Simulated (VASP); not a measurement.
**Shielding tensors and field gradients of SrCl2**

Aim: NMR shielding tensors and field gradients of SrCl2. The cell is of the fluorite type, one of the forms listed for this formula. The start is a cell from a database of measured crystal structures.

Calculated with VASP 6.6.1; PBE; plane waves and PAW (Sr_sv, Cl), in the first sound run; inputs show where later runs differ.

## 1. The structure

It takes space group Fm-3m (No. 225, cubic). Conventional cell: a = 6.977 Å, b = 6.977 Å, c = 6.977 Å, α = 90.00°, β = 90.00°, γ = 90.00°. Nearest to Sr lie 8 Cl at 3.02 Å. Nearest to Cl lie 4 Sr at 3.02 Å. Farther neighbours and most contacts between anions are not listed.

As a file:

```xyz
3
Lattice="0.0000 3.4884 3.4884 3.4884 0.0000 3.4884 3.4884 3.4884 0.0000" Properties=species:S:1:pos:R:3 pbc="T T T"
Sr    0.0000    0.0000    0.0000
Cl    5.2325    5.2325    5.2325
Cl    1.7442    1.7442    1.7442
```

## 2. Ground state

A ground-state run shows first whether the cell has a gap, which the response steps need; its size sets how fine their mesh has to be.

Input file INCAR:

```
SYSTEM = SrCl2
PREC = Accurate
ENCUT = 400
EDIFF = 1E-07
NELM = 100
ISMEAR = 0
SIGMA = 0.01
LREAL = .FALSE.
ALGO = Normal
GGA = PE
NBANDS = 18
LORBIT = 11
LWAVE = .FALSE.
LCHARG = .FALSE.
KPAR = 4
```

Input file POSCAR:

```
SrCl2
1.0
    0.0000000000      3.4883500000      3.4883500000
    3.4883500000      0.0000000000      3.4883500000
    3.4883500000      3.4883500000      0.0000000000
Sr Cl
1 2
Direct
    0.0000000000      0.0000000000      0.0000000000
    0.7500000000      0.7500000000      0.7500000000
    0.2500000000      0.2500000000      0.2500000000
```

Input file KPOINTS:

```
Automatic mesh
0
Gamma
5 5 5
0 0 0
```

PAW data sets: Sr_sv and Cl (PBE family, release 64).

The run is started by

```sh
$ mpirun -np 4 vasp_std
```

Output:

```text
[banner, memory and clock lines left out]
running    4 mpi-ranks, on    1 nodes
 distrk:  each k-point on    1 cores,    4 groups
 distr:  one band on    1 cores,    1 groups

 POSCAR found type information on POSCAR SrCl
 POSCAR found :  2 types and       3 ions
 LDA part: xc-table for (Slater+PW92), standard interpolation
 POSCAR, INCAR and KPOINTS ok, starting setup
 FFT: planning ... GRIDC
 FFT: planning ... GRID_SOFT
 FFT: planning ... GRID
 WAVECAR not read
 entering main loop
       N       E                     dE             d eps       ncg     rms          rms(c)
DAV:   1     0.128546356864E+03    0.12855E+03   -0.10109E+04   360   0.965E+02
DAV:   2    -0.529251875721E+01   -0.13384E+03   -0.13128E+03   496   0.215E+02
DAV:   3    -0.127947506634E+02   -0.75022E+01   -0.74866E+01   436   0.523E+01
DAV:   4    -0.130550501181E+02   -0.26030E+00   -0.26008E+00   616   0.869E+00
DAV:   5    -0.130582197928E+02   -0.31697E-02   -0.31695E-02   478   0.861E-01    0.130E+01
DAV:   6    -0.127625356282E+02    0.29568E+00   -0.65362E-01   398   0.451E+00    0.836E+00
DAV:   7    -0.127715050502E+02   -0.89694E-02   -0.38627E-01   494   0.371E+00    0.208E+00
DAV:   8    -0.127771802010E+02   -0.56752E-02   -0.58946E-02   430   0.132E+00    0.375E-01
DAV:   9    -0.127783905008E+02   -0.12103E-02   -0.21190E-03   518   0.277E-01    0.136E-01
DAV:  10    -0.127797008026E+02   -0.13103E-02   -0.98695E-04   392   0.181E-01    0.353E-02
DAV:  11    -0.127798056076E+02   -0.10481E-03   -0.85422E-05   502   0.502E-02    0.417E-02
DAV:  12    -0.127798227919E+02   -0.17184E-04   -0.17498E-05   390   0.215E-02    0.396E-03
DAV:  13    -0.127798253634E+02   -0.25715E-05   -0.33397E-06   486   0.965E-03    0.423E-03
DAV:  14    -0.127798252848E+02    0.78638E-07   -0.47932E-07   368   0.419E-03
   1 F= -.12779825E+02 E0= -.12779825E+02  d E =-.279343E-30
```

It took 5 s on 4 MPI ranks of AMD EPYC 9R14 (Zen 4), shared host; peak memory 0.6 GiB; 16 s of CPU time.

The logs omit lines about the potential files and the build; timing stands in the text.

Parts of OUTCAR (step 2):

```text
ion  position               nearest neighbor table
   1  0.000  0.000  0.000-   2 3.02   2 3.02   2 3.02   2 3.02   3 3.02   3 3.02   3 3.02   3 3.02

  LATTYP: Found a face centered cubic cell.
 ALAT       =     6.9767000000

 Subroutine GETGRP returns: Found 48 space group operations
 (whereof 48 operations were pure point group operations)

The static configuration has the point symmetry O_h .

 Found     10 irreducible k-points:

   k-points           NKPTS =     10   k-points in BZ     NKDIM =     10   number of bands    NBANDS=     18

   dimension x,y,z NGX =    32 NGY =   32 NGZ =   32
   dimension x,y,z NGXF=    64 NGYF=   64 NGZF=   64

   ENCUT  =  400.0 eV  29.40 Ry    5.42 a.u.   8.04  8.04  8.04*2*pi/ulx,y,z

   NELECT =      24.0000    total number of electrons

 k-points in reciprocal lattice and weights: Automatic mesh
   0.00000000  0.00000000  0.00000000       0.008
   0.20000000  0.00000000  0.00000000       0.064
   0.40000000  0.00000000  0.00000000       0.064
   0.20000000  0.20000000  0.00000000       0.048
   0.40000000  0.20000000  0.00000000       0.192
  -0.40000000  0.20000000  0.00000000       0.192
  -0.20000000  0.20000000  0.00000000       0.096
   0.40000000  0.40000000  0.00000000       0.048
  -0.40000000  0.40000000  0.00000000       0.096
  -0.40000000  0.40000000  0.20000000       0.192

 average (electrostatic) potential at core
       1 -38.7494       2 -93.1263       3 -93.1263

 E-fermi :   0.1628

 k-point     1 :       0.0000    0.0000    0.0000
  band No.  band energies     occupation
    ...
      8      -1.9723      2.00000
      9      -1.9723      2.00000
     10      -0.1834      2.00000
     11      -0.1834      2.00000
     12      -0.1834      2.00000
     13       5.4886      0.00000
     14       6.2495      0.00000
     15       6.2495      0.00000
     16       9.1879      0.00000
     17       9.1879      0.00000
    ...

 k-point     2 :       0.2000    0.0000    0.0000
  band No.  band energies     occupation
    ...
      8      -1.8290      2.00000
      9      -1.7170      2.00000
     10      -0.6026      2.00000
     11      -0.3908      2.00000
     12      -0.3908      2.00000
     13       6.2906      0.00000
     14       6.5287      0.00000
     15       6.5287      0.00000
     16       8.0358      0.00000
     17       8.8452      0.00000
    ...

 k-point     3 :       0.4000    0.0000    0.0000
  band No.  band energies     occupation
    ...
      8      -1.5034      2.00000
      9      -1.3513      2.00000
     10      -1.1350      2.00000
     11      -0.7923      2.00000
     12      -0.7923      2.00000
     13       6.8372      0.00000
     14       6.8372      0.00000
     15       7.2472      0.00000
     16       8.4271      0.00000
     17       8.7499      0.00000
    ...

  Total        0.5596623      0.5596623      0.5596623     -0.0000000      0.0000000      0.0000000
  in kB       10.5620085     10.5620085     10.5620085     -0.0000000      0.0000000      0.0000000
  external PRESSURE =      10.5620085 kB  Pullay stress =       0.0000000 kB

  energy-cutoff  :      400.00
  volume of cell :       84.90
      direct lattice vectors                 reciprocal lattice vectors
     0.000000000  3.488350000  3.488350000    -0.143334241  0.143334241  0.143334241
     3.488350000  0.000000000  3.488350000     0.143334241 -0.143334241  0.143334241
     3.488350000  3.488350000  0.000000000     0.143334241  0.143334241 -0.143334241

 POSITION                                       TOTAL-FORCE (eV/Angst)
 -----------------------------------------------------------------------------------
      0.00000      0.00000      0.00000         0.000000     -0.000000      0.000000
      5.23252      5.23252      5.23252        -0.000000      0.000000     -0.000000
      1.74418      1.74418      1.74418        -0.000000      0.000000     -0.000000
 -----------------------------------------------------------------------------------
    total drift:                                0.000000     -0.000000      0.000000

  FREE ENERGIE OF THE ION-ELECTRON SYSTEM (eV)
  ---------------------------------------------------
  free  energy   TOTEN  =       -12.7798252848 eV

  energy  without entropy=      -12.7798252848  energy(sigma->0) =      -12.77982528

 total charge
# of ion       s       p       d       tot
------------------------------------------
    1        1.997   5.768   0.153   7.917
    2        1.592   3.583   0.000   5.175
    3        1.592   3.583   0.000   5.175
--------------------------------------------------
tot          5.181  12.933   0.153  18.267

[... 3 further parts left out ...]
```

The gap is read on the k-mesh alone, so it is an upper bound where the band edges lie off the mesh.

This step gave:

* free energy (TOTEN): -12.78 eV
* Fermi energy: 0.1628 eV
* pressure: 1.056 GPa
* gap on the k-mesh: 5.405 eV
* least direct gap on the k-mesh: 5.672 eV

The cell has a gap of 5.41 eV on this mesh. Spin-orbit coupling is left out, which can shift or reorder these edges.

(Continued in part 2 of 3.)

[Lines on the potential files, build, host, timing and source positions are cut from VASP's logs without a mark.]

[Logs are printed without paths, hosts, clocks, repeated set-up lines and the standing remarks that a program may print on its own settings, such as how far it seeks lower states.]

[Hosts, paths, dates, database ids (printed as entryN), source tags and the programs' standing remarks are cut or masked in the printed files.]
